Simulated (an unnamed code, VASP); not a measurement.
# NaCl in two plane-wave programs

Aim: how closely do two programs agree when they are given the same cell, functional and k mesh? The cell is taken from a series of runs on this material, whose earlier steps may have relaxed, scaled, displaced or heated it; both programs get it as it stands.

Main program and level: unnamed code; plane waves, with VASP 6.6.1 beside it; LDA.

## (1) The structure

Symmetry: Fm-3m, No. 225, cubic system. The conventional cell has a = 5.466 Å, b = 5.466 Å, c = 5.466 Å, α = 90.00°, β = 90.00°, γ = 90.00°. Nearest to Na lie 6 Cl at 2.73 Å. Nearest to Cl lie 6 Na at 2.73 Å. Farther neighbours and most contacts between anions are not listed.

## (2) VASP: zone-centre phonons, LDA

Second derivatives magnify differences that forces hide, and they need a tight electronic threshold.

Lines of VASP's logs that name or quote its potential files are left out.

Input file INCAR:

```
SYSTEM = NaCl
PREC = Accurate
ENCUT = 500
EDIFF = 1E-08
NELM = 120
ISMEAR = 0
SIGMA = 0.01
LREAL = .FALSE.
ALGO = Normal
GGA = CA
NBANDS = 13
LORBIT = 11
LWAVE = .FALSE.
LCHARG = .FALSE.
ISIF = 2
IBRION = 8
LEPSILON = .TRUE.
LASPH = .TRUE.
GGA_COMPAT = .FALSE.
EFERMI = MIDGAP
KPAR = 2
```

Input file POSCAR:

```
NaCl
1.0
   -2.7330675277      0.0000000000      2.7330675277
    0.0000000000      2.7330675277      2.7330675277
   -2.7330675277      2.7330675277      0.0000000000
Na Cl
1 1
Direct
    0.0000000000      0.0000000000      0.0000000000
    0.5000000000      0.5000000000      0.5000000000
```

Input file KPOINTS:

```
Automatic mesh
0
Gamma
8 8 8
0 0 0
```

Potentials, in the order of the species: Na_pv and Cl (LDA family, release 64).

The run is started by

```console
$ mpirun -np 2 vasp_std
```

Log:

```text
[banner, memory and clock lines left out]
running    2 mpi-ranks, on    1 nodes
 distrk:  each k-point on    1 cores,    2 groups
 distr:  one band on    1 cores,    1 groups

 POSCAR found type information on POSCAR NaCl
 POSCAR found :  2 types and       2 ions
 LDA part: xc-table for (Slater(with rela. corr.)+CA(PZ))
 , standard interpolation
 POSCAR, INCAR and KPOINTS ok, starting setup
 FFT: planning ... GRIDC
 FFT: planning ... GRID_SOFT
 FFT: planning ... GRID
 WAVECAR not read
 entering main loop
       N       E                     dE             d eps       ncg     rms          rms(c)
DAV:   1     0.952054555508E+02    0.95205E+02   -0.70245E+03   767   0.107E+03
DAV:   2    -0.167249010492E+00   -0.95373E+02   -0.87963E+02   810   0.279E+02
DAV:   3    -0.745396607595E+01   -0.72867E+01   -0.72404E+01   979   0.714E+01
DAV:   4    -0.757329853761E+01   -0.11933E+00   -0.11928E+00   819   0.976E+00
DAV:   5    -0.757572243048E+01   -0.24239E-02   -0.24238E-02   993   0.141E+00    0.209E+00
DAV:   6    -0.741028063928E+01    0.16544E+00   -0.26037E-01   899   0.358E+00    0.154E+00
DAV:   7    -0.739078761185E+01    0.19493E-01   -0.53443E-02  1019   0.152E+00    0.987E-01
DAV:   8    -0.738918173088E+01    0.16059E-02   -0.46389E-03   849   0.686E-01    0.292E-01
DAV:   9    -0.738907279358E+01    0.10894E-03   -0.17116E-04   924   0.110E-01    0.150E-01
DAV:  10    -0.738906170419E+01    0.11089E-04   -0.10316E-04   914   0.979E-02    0.550E-03
DAV:  11    -0.738906129908E+01    0.40511E-06   -0.34128E-06   924   0.229E-02    0.229E-03
DAV:  12    -0.738906129444E+01    0.46361E-08   -0.19166E-07   934   0.657E-03    0.122E-03
DAV:  13    -0.738906130309E+01   -0.86495E-08   -0.20764E-08   899   0.209E-03
   1 F= -.73890613E+01 E0= -.73890613E+01  d E =0.000000E+00
 Linear response reoptimize wavefunctions to high precision
DAV:   1    -0.738906130073E+01    0.23574E-08   -0.87402E-09   869   0.668E-04
DAV:   2    -0.738906130077E+01   -0.31605E-10   -0.55980E-11   517   0.763E-05
 Linear response G [H, r] |phi>, progress :
  Direction:   1
       N       E                     dE             d eps       ncg     rms
RMM:   1    -0.457886529792E+02   -0.45789E+02   -0.23762E+02  1410   0.115E+02
RMM:   2    -0.449273320156E+02    0.86132E+00   -0.80885E+00  1469   0.214E+01
RMM:   3    -0.450392608450E+02   -0.11193E+00   -0.45758E-01  1560   0.560E+00
RMM:   4    -0.450431854147E+02   -0.39246E-02   -0.25302E-02  1468   0.136E+00
RMM:   5    -0.450437865316E+02   -0.60112E-03   -0.17103E-03  1559   0.306E-01
RMM:   6    -0.450438107403E+02   -0.24209E-04   -0.51558E-05  1548   0.801E-02
RMM:   7    -0.450438192275E+02   -0.84872E-05   -0.21153E-05  1582   0.241E-02
RMM:   8    -0.450438213221E+02   -0.20946E-05   -0.26971E-05  1493   0.983E-03
RMM:   9    -0.450438191599E+02    0.21622E-05   -0.73643E-06  1416   0.411E-03
RMM:  10    -0.450438208895E+02   -0.17296E-05    0.56861E-07  1305   0.272E-03
RMM:  11    -0.450438187520E+02    0.21375E-05    0.49723E-05  1142   0.213E-03
RMM:  12    -0.450438212051E+02   -0.24532E-05   -0.34618E-06   931   0.192E-03
RMM:  13    -0.450438188395E+02    0.23656E-05   -0.16732E-05   853   0.184E-03
RMM:  14    -0.450438210839E+02   -0.22444E-05   -0.69358E-06   796   0.183E-03
RMM:  15    -0.450438190181E+02    0.20658E-05    0.56021E-05   729   0.181E-03
 Linear response G [H, r] |phi>, progress :
  Direction:   2
       N       E                     dE             d eps       ncg     rms
RMM:   1    -0.453153800002E+02   -0.45315E+02   -0.23282E+02  1406   0.112E+02
RMM:   2    -0.449824551672E+02    0.33292E+00   -0.69744E+00  1466   0.211E+01
RMM:   3    -0.451299954262E+02   -0.14754E+00   -0.43778E-01  1567   0.540E+00
RMM:   4    -0.451329425630E+02   -0.29471E-02   -0.20207E-02  1441   0.128E+00
RMM:   5    -0.451337960831E+02   -0.85352E-03   -0.20733E-03  1553   0.312E-01
RMM:   6    -0.451338109437E+02   -0.14861E-04   -0.39188E-05  1545   0.890E-02
RMM:   7    -0.451338239449E+02   -0.13001E-04   -0.24122E-05  1581   0.277E-02
RMM:   8    -0.451338261016E+02   -0.21567E-05   -0.13412E-05  1478   0.117E-02
RMM:   9    -0.451338247644E+02    0.13372E-05    0.21837E-05  1415   0.453E-03
RMM:  10    -0.451338254281E+02   -0.66370E-06   -0.53387E-05  1307   0.286E-03
RMM:  11    -0.451338243017E+02    0.11264E-05    0.19230E-05  1144   0.211E-03
RMM:  12    -0.451338256351E+02   -0.13334E-05   -0.63962E-05   971   0.186E-03
RMM:  13    -0.451338245814E+02    0.10537E-05    0.75391E-05   862   0.176E-03
RMM:  14    -0.451338255363E+02   -0.95487E-06   -0.79601E-05   794   0.174E-03
RMM:  15    -0.451338248593E+02    0.67704E-06    0.82188E-05   734   0.172E-03
 Linear response G [H, r] |phi>, progress :
  Direction:   3
       N       E                     dE             d eps       ncg     rms
RMM:   1    -0.426324698293E+02   -0.42632E+02   -0.21523E+02  1363   0.111E+02
RMM:   2    -0.409762483046E+02    0.16562E+01   -0.89932E+00  1454   0.205E+01
[...]
RMM:  14    -0.410942329744E+02    0.18598E-06   -0.34534E-06   778   0.125E-03
RMM:  15    -0.410942332986E+02   -0.32426E-06   -0.20053E-05   712   0.125E-03
 Linear response to external field (no local field effect), progress :
  Direction:   1
       N       E                     dE             d eps       ncg     rms          rms(c)
[...]
RMM:   8    -0.205148320144E+00   -0.53263E-04   -0.13410E-06  3041   0.663E-03    0.119E-03
RMM:   9    -0.205146644588E+00    0.16756E-05    0.63288E-08  3196   0.134E-03    0.421E-04
RMM:  10    -0.205147972764E+00   -0.13282E-05    0.26015E-08  3015   0.394E-04    0.369E-05
RMM:  11    -0.205147933460E+00    0.39304E-07    0.36644E-09  2697   0.142E-04    0.160E-05
RMM:  12    -0.205147957638E+00   -0.24178E-07   -0.25635E-08  1567   0.712E-05    0.374E-06
 change of polarisation eV/A/(eV/A) component  1 :     0.376    -0.056     0.014
 dielectric tensor                  component  1 :     2.666    -0.248     0.064
 Linear response to external field, progress :
  Direction:   2
       N       E                     dE             d eps       ncg     rms          rms(c)
RMM:   1    -0.194743346929E+00   -0.19474E+00   -0.38535E-01  2317   0.420E+00
RMM:   2    -0.222436910884E+00   -0.27694E-01   -0.18467E-02  3069   0.811E-01    0.110E+00
RMM:   3    -0.196383705362E+00    0.26053E-01   -0.30361E-02  2814   0.697E-01    0.531E-01
RMM:   4    -0.199496374144E+00   -0.31127E-02   -0.16286E-02  2972   0.534E-01    0.164E-01
RMM:   5    -0.204991409121E+00   -0.54950E-02   -0.53921E-04  2918   0.166E-01    0.385E-02
RMM:   6    -0.204907516678E+00    0.83892E-04   -0.27874E-05  2934   0.348E-02    0.226E-02
RMM:   7    -0.205096448396E+00   -0.18893E-03   -0.25158E-05  2970   0.226E-02    0.669E-03
RMM:   8    -0.205148226466E+00   -0.51778E-04   -0.12575E-06  3037   0.655E-03    0.110E-03
RMM:   9    -0.205146732540E+00    0.14939E-05   -0.39795E-07  3181   0.133E-03    0.379E-04
RMM:  10    -0.205147915507E+00   -0.11830E-05   -0.36710E-08  2992   0.395E-04    0.392E-05
RMM:  11    -0.205147917230E+00   -0.17230E-08    0.91631E-08  2657   0.134E-04    0.167E-05
 change of polarisation eV/A/(eV/A) component  2 :    -0.073     0.376     0.023
 dielectric tensor                  component  2 :    -0.322     2.666     0.103
 Linear response to external field, progress :
  Direction:   3
       N       E                     dE             d eps       ncg     rms          rms(c)
RMM:   1    -0.194777208371E+00   -0.19478E+00   -0.38569E-01  2315   0.421E+00
RMM:   2    -0.222436543993E+00   -0.27659E-01   -0.18537E-02  3084   0.816E-01    0.110E+00
RMM:   3    -0.196385998211E+00    0.26051E-01   -0.30403E-02  2820   0.697E-01    0.531E-01
RMM:   4    -0.199497135547E+00   -0.31111E-02   -0.16294E-02  2982   0.535E-01    0.164E-01
RMM:   5    -0.204990083916E+00   -0.54929E-02   -0.53724E-04  2925   0.166E-01    0.384E-02
RMM:   6    -0.204909817247E+00    0.80267E-04   -0.27324E-05  2943   0.345E-02    0.227E-02
RMM:   7    -0.205095017010E+00   -0.18520E-03   -0.26047E-05  2977   0.230E-02    0.688E-03
RMM:   8    -0.205148322291E+00   -0.53305E-04   -0.13456E-06  3043   0.664E-03    0.119E-03
RMM:   9    -0.205146645165E+00    0.16771E-05    0.90350E-08  3193   0.134E-03    0.423E-04
RMM:  10    -0.205147975344E+00   -0.13302E-05    0.71998E-08  3035   0.394E-04    0.363E-05
RMM:  11    -0.205147932970E+00    0.42374E-07   -0.38496E-09  2684   0.141E-04    0.157E-05
RMM:  12    -0.205147958451E+00   -0.25480E-07   -0.14591E-08  1537   0.705E-05    0.395E-06
 change of polarisation eV/A/(eV/A) component  3 :    -0.032     0.003     0.376
 dielectric tensor                  component  3 :    -0.143     0.011     2.666
 Linear response DOF=           2
 Linear response progress:
  Degree of freedom:   1/  2
       N       E                     dE             d eps       ncg     rms          rms(c)
RMM:   1    -0.157252163680E+00   -0.15725E+00   -0.29414E-01  1709   0.564E+00
RMM:   2    -0.161182830556E+00   -0.39307E-02   -0.17780E-02  2455   0.102E+00    0.240E-02
RMM:   3    -0.161307819815E+00   -0.12499E-03   -0.51096E-04  2877   0.174E-01    0.107E-02
RMM:   4    -0.161341678721E+00   -0.33859E-04   -0.30007E-05  3130   0.437E-02    0.300E-03
RMM:   5    -0.161346102548E+00   -0.44238E-05   -0.16816E-06  3154   0.106E-02    0.173E-03
RMM:   6    -0.161353046393E+00   -0.69438E-05   -0.20643E-07  3122   0.343E-03    0.354E-04
RMM:   7    -0.161353174990E+00   -0.12860E-06   -0.46504E-08  3201   0.129E-03    0.215E-04
RMM:   8    -0.161353397786E+00   -0.22280E-06   -0.91527E-09  3215   0.478E-04    0.883E-05
RMM:   9    -0.161353500673E+00   -0.10289E-06    0.14178E-10  3227   0.266E-04    0.209E-05
RMM:  10    -0.161353516745E+00   -0.16072E-07   -0.16813E-09  3390   0.140E-04    0.104E-05
RMM:  11    -0.161353531754E+00   -0.15009E-07    0.10110E-08  3349   0.100E-04    0.382E-06
RMM:  12    -0.161353535374E+00   -0.36199E-08    0.69055E-10  3300   0.821E-05    0.196E-06
 first order change of Fermi-energy   0.69474E-05
 force on displaced ion       1 direction 1 :  -1.836   0.000   0.000
 Born effective charge ion    1 direction 1 :   1.071   0.000   0.000
 Linear response progress:
  Degree of freedom:   2/  2
       N       E                     dE             d eps       ncg     rms          rms(c)
RMM:   1    -0.187551849868E+00   -0.18755E+00    0.24583E-02  3221   0.232E+00
RMM:   2    -0.187888039869E+00   -0.33619E-03   -0.14813E-03  2860   0.437E-01    0.650E-02
RMM:   3    -0.188575847660E+00   -0.68781E-03   -0.21237E-04  2833   0.103E-01    0.274E-02
RMM:   4    -0.189165202839E+00   -0.58936E-03   -0.50857E-05  2661   0.484E-02    0.117E-02
RMM:   5    -0.189183693850E+00   -0.18491E-04   -0.33785E-06  2960   0.143E-02    0.614E-03
RMM:   6    -0.189180835337E+00    0.28585E-05   -0.73124E-07  2928   0.574E-03    0.235E-03
RMM:   7    -0.189194912398E+00   -0.14077E-04   -0.15687E-07  2672   0.220E-03    0.439E-04
RMM:   8    -0.189187554493E+00    0.73579E-05   -0.20898E-08  2894   0.805E-04    0.238E-04
RMM:   9    -0.189184975390E+00    0.25791E-05   -0.61819E-09  2980   0.301E-04    0.780E-05
RMM:  10    -0.189184990689E+00   -0.15299E-07   -0.12355E-08  3020   0.125E-04    0.165E-05
RMM:  11    -0.189185009134E+00   -0.18445E-07    0.60032E-08  3077   0.711E-05    0.932E-06
RMM:  12    -0.189185081789E+00   -0.72654E-07    0.38612E-08  2810   0.551E-05    0.124E-06
RMM:  13    -0.189185101076E+00   -0.19287E-07    0.12368E-08  2582   0.507E-05    0.578E-07
RMM:  14    -0.189185097553E+00    0.35223E-08   -0.37872E-09  1687   0.488E-05    0.108E-07
 first order change of Fermi-energy  -0.60006E-03
 force on displaced ion       2 direction 1 :  -1.830   0.000   0.000
 Born effective charge ion    2 direction 1 :  -1.071   0.000   0.000
 Born effective charges drift removed
 Linear response finished
```

Parts of OUTCAR (step 2):

```text
ion  position               nearest neighbor table
   1  0.000  0.000  0.000-
   2  0.500  0.500  0.500-

  LATTYP: Found a face centered cubic cell.
 ALAT       =     5.4661350554

 Subroutine GETGRP returns: Found 48 space group operations
 (whereof 48 operations were pure point group operations)

The static configuration has the point symmetry O_h .

 Found     29 irreducible k-points:

   k-points           NKPTS =     29   k-points in BZ     NKDIM =     29   number of bands    NBANDS=     13

   dimension x,y,z NGX =    28 NGY =   28 NGZ =   28
   dimension x,y,z NGXF=    56 NGYF=   56 NGZF=   56

   ENCUT  =  500.0 eV  36.75 Ry    6.06 a.u.   7.05  7.05  7.05*2*pi/ulx,y,z

   NELECT =      14.0000    total number of electrons

 k-points in reciprocal lattice and weights: Automatic mesh
   0.00000000  0.00000000  0.00000000       0.002
   0.12500000  0.00000000  0.00000000       0.016
   0.25000000  0.00000000  0.00000000       0.016
   0.37500000  0.00000000  0.00000000       0.016
   0.50000000  0.00000000  0.00000000       0.008
   0.12500000  0.12500000  0.00000000       0.012
   0.25000000  0.12500000  0.00000000       0.047
   0.37500000  0.12500000  0.00000000       0.047
   0.50000000  0.12500000  0.00000000       0.047
[...]
-0.37500000  0.50000000  0.12500000       0.023
  -0.25000000  0.50000000  0.25000000       0.012

 average (electrostatic) potential at core
       1 -45.3851       2 -97.1384

  Total       -0.0185022     -0.0185022     -0.0185022      0.0000000      0.0000000      0.0000000
  in kB       -0.7260265     -0.7260265     -0.7260265      0.0000000      0.0000000      0.0000000
  external PRESSURE =      -0.7260265 kB  Pullay stress =       0.0000000 kB

  energy-cutoff  :      500.00
  volume of cell :       40.83
      direct lattice vectors                 reciprocal lattice vectors
    -2.733067528  0.000000000  2.733067528    -0.182944620 -0.182944620  0.182944620
     0.000000000  2.733067528  2.733067528     0.182944620  0.182944620  0.182944620
    -2.733067528  2.733067528  0.000000000    -0.182944620  0.182944620 -0.182944620

 POSITION                                       TOTAL-FORCE (eV/Angst)
 -----------------------------------------------------------------------------------
      0.00000      0.00000      0.00000         0.000000     -0.000000     -0.000000
     -2.73307      2.73307      2.73307         0.000000      0.000000      0.000000
 -----------------------------------------------------------------------------------
    total drift:                               -0.000000      0.000000      0.000000

 MACROSCOPIC STATIC DIELECTRIC TENSOR (including local field effects in DFT)
 ------------------------------------------------------
           2.665839    -0.000000     0.000000
           0.000000     2.665839     0.000000
           0.000000     0.000000     2.665839
 ------------------------------------------------------

 PIEZOELECTRIC TENSOR (including local field effects)  for field in x, y, z        (C/m^2)
          XX          YY          ZZ          XY          YZ          ZX
  --------------------------------------------------------------------------------
  x     0.00000     0.00000     0.00000     0.00000     0.00000     0.00000
  y     0.00000     0.00000     0.00000     0.00000     0.00000     0.00000
  z     0.00000     0.00000     0.00000     0.00000     0.00000     0.00000

 BORN EFFECTIVE CHARGES (including local field effects) (in |e|, cummulative output)
 ---------------------------------------------------------------------------------
 ion    1
    1     1.07092     0.00000     0.00000
    2     0.00000     1.07092     0.00000
    3     0.00000     0.00000     1.07092
 ion    2
    1    -1.07092     0.00000     0.00000
    2     0.00000    -1.07092     0.00000
    3     0.00000     0.00000    -1.07092

 Eigenvectors and eigenvalues of the dynamical matrix
 ----------------------------------------------------

   1 f  =    5.668837 THz    35.618356 2PiTHz  189.092061 cm-1    23.444417 meV
             X         Y         Z           dx          dy          dz
      0.000000  0.000000  0.000000     0.779338   -0.000000    0.000000
     -2.733068  2.733068  2.733068    -0.626604    0.000000    0.000000

   2 f  =    5.668837 THz    35.618356 2PiTHz  189.092061 cm-1    23.444417 meV
             X         Y         Z           dx          dy          dz
      0.000000  0.000000  0.000000     0.000000    0.000000    0.779338
     -2.733068  2.733068  2.733068     0.000000    0.000000   -0.626604

   3 f  =    5.668837 THz    35.618356 2PiTHz  189.092061 cm-1    23.444417 meV
             X         Y         Z           dx          dy          dz
      0.000000  0.000000  0.000000    -0.000000   -0.779338    0.000000
     -2.733068  2.733068  2.733068    -0.000000    0.626604    0.000000

   4 f/i=    0.004310 THz     0.027081 2PiTHz    0.143768 cm-1     0.017825 meV
             X         Y         Z           dx          dy          dz
      0.000000  0.000000  0.000000     0.515164   -0.356704    0.000000
     -2.733068  2.733068  2.733068     0.640736   -0.443651    0.000000

   5 f/i=    0.004310 THz     0.027081 2PiTHz    0.143768 cm-1     0.017825 meV
             X         Y         Z           dx          dy          dz
      0.000000  0.000000  0.000000    -0.356704   -0.515164    0.000000
     -2.733068  2.733068  2.733068    -0.443651   -0.640736    0.000000

   6 f/i=    0.004310 THz     0.027081 2PiTHz    0.143768 cm-1     0.017825 meV
             X         Y         Z           dx          dy          dz
      0.000000  0.000000  0.000000     0.000000    0.000000   -0.626604
     -2.733068  2.733068  2.733068     0.000000    0.000000   -0.779338

 MACROSCOPIC STATIC DIELECTRIC TENSOR IONIC CONTRIBUTION
 ------------------------------------------------------
           2.772643     0.000000     0.000000
           0.000000     2.772643     0.000000
           0.000000     0.000000     2.772643
 ------------------------------------------------------

 ELASTIC MODULI CONTR FROM IONIC RELAXATION (kBar)
 Direction    XX          YY          ZZ          XY          YZ          ZX
 --------------------------------------------------------------------------------
 XX           0.0000      0.0000      0.0000      0.0000      0.0000      0.0000
 YY           0.0000      0.0000      0.0000      0.0000      0.0000      0.0000
 ZZ           0.0000      0.0000      0.0000      0.0000      0.0000      0.0000
 XY           0.0000      0.0000      0.0000      0.0000      0.0000      0.0000
 YZ           0.0000      0.0000      0.0000      0.0000      0.0000      0.0000
 ZX           0.0000      0.0000      0.0000      0.0000      0.0000      0.0000
 --------------------------------------------------------------------------------

 PIEZOELECTRIC TENSOR IONIC CONTR  for field in x, y, z        (C/m^2)
          XX          YY          ZZ          XY          YZ          ZX
  --------------------------------------------------------------------------------
  x     0.00000     0.00000     0.00000     0.00000     0.00000     0.00000
  y     0.00000     0.00000     0.00000     0.00000     0.00000     0.00000
  z     0.00000     0.00000     0.00000     0.00000     0.00000     0.00000
```

(Continued in part 2 of 2.)

[Lines on the potential files, build, host, timing and source positions are cut from VASP's logs without a mark.]

[Logs are printed without paths, hosts, clocks, repeated set-up lines and the standing remarks that a program may print on its own settings, such as how far it seeks lower states.]

[Hosts, paths, dates, database ids (printed as entryN), source tags and the programs' standing remarks are cut or masked in the printed files.]

[VASP runs that did not converge can be left out without a line of their own.]
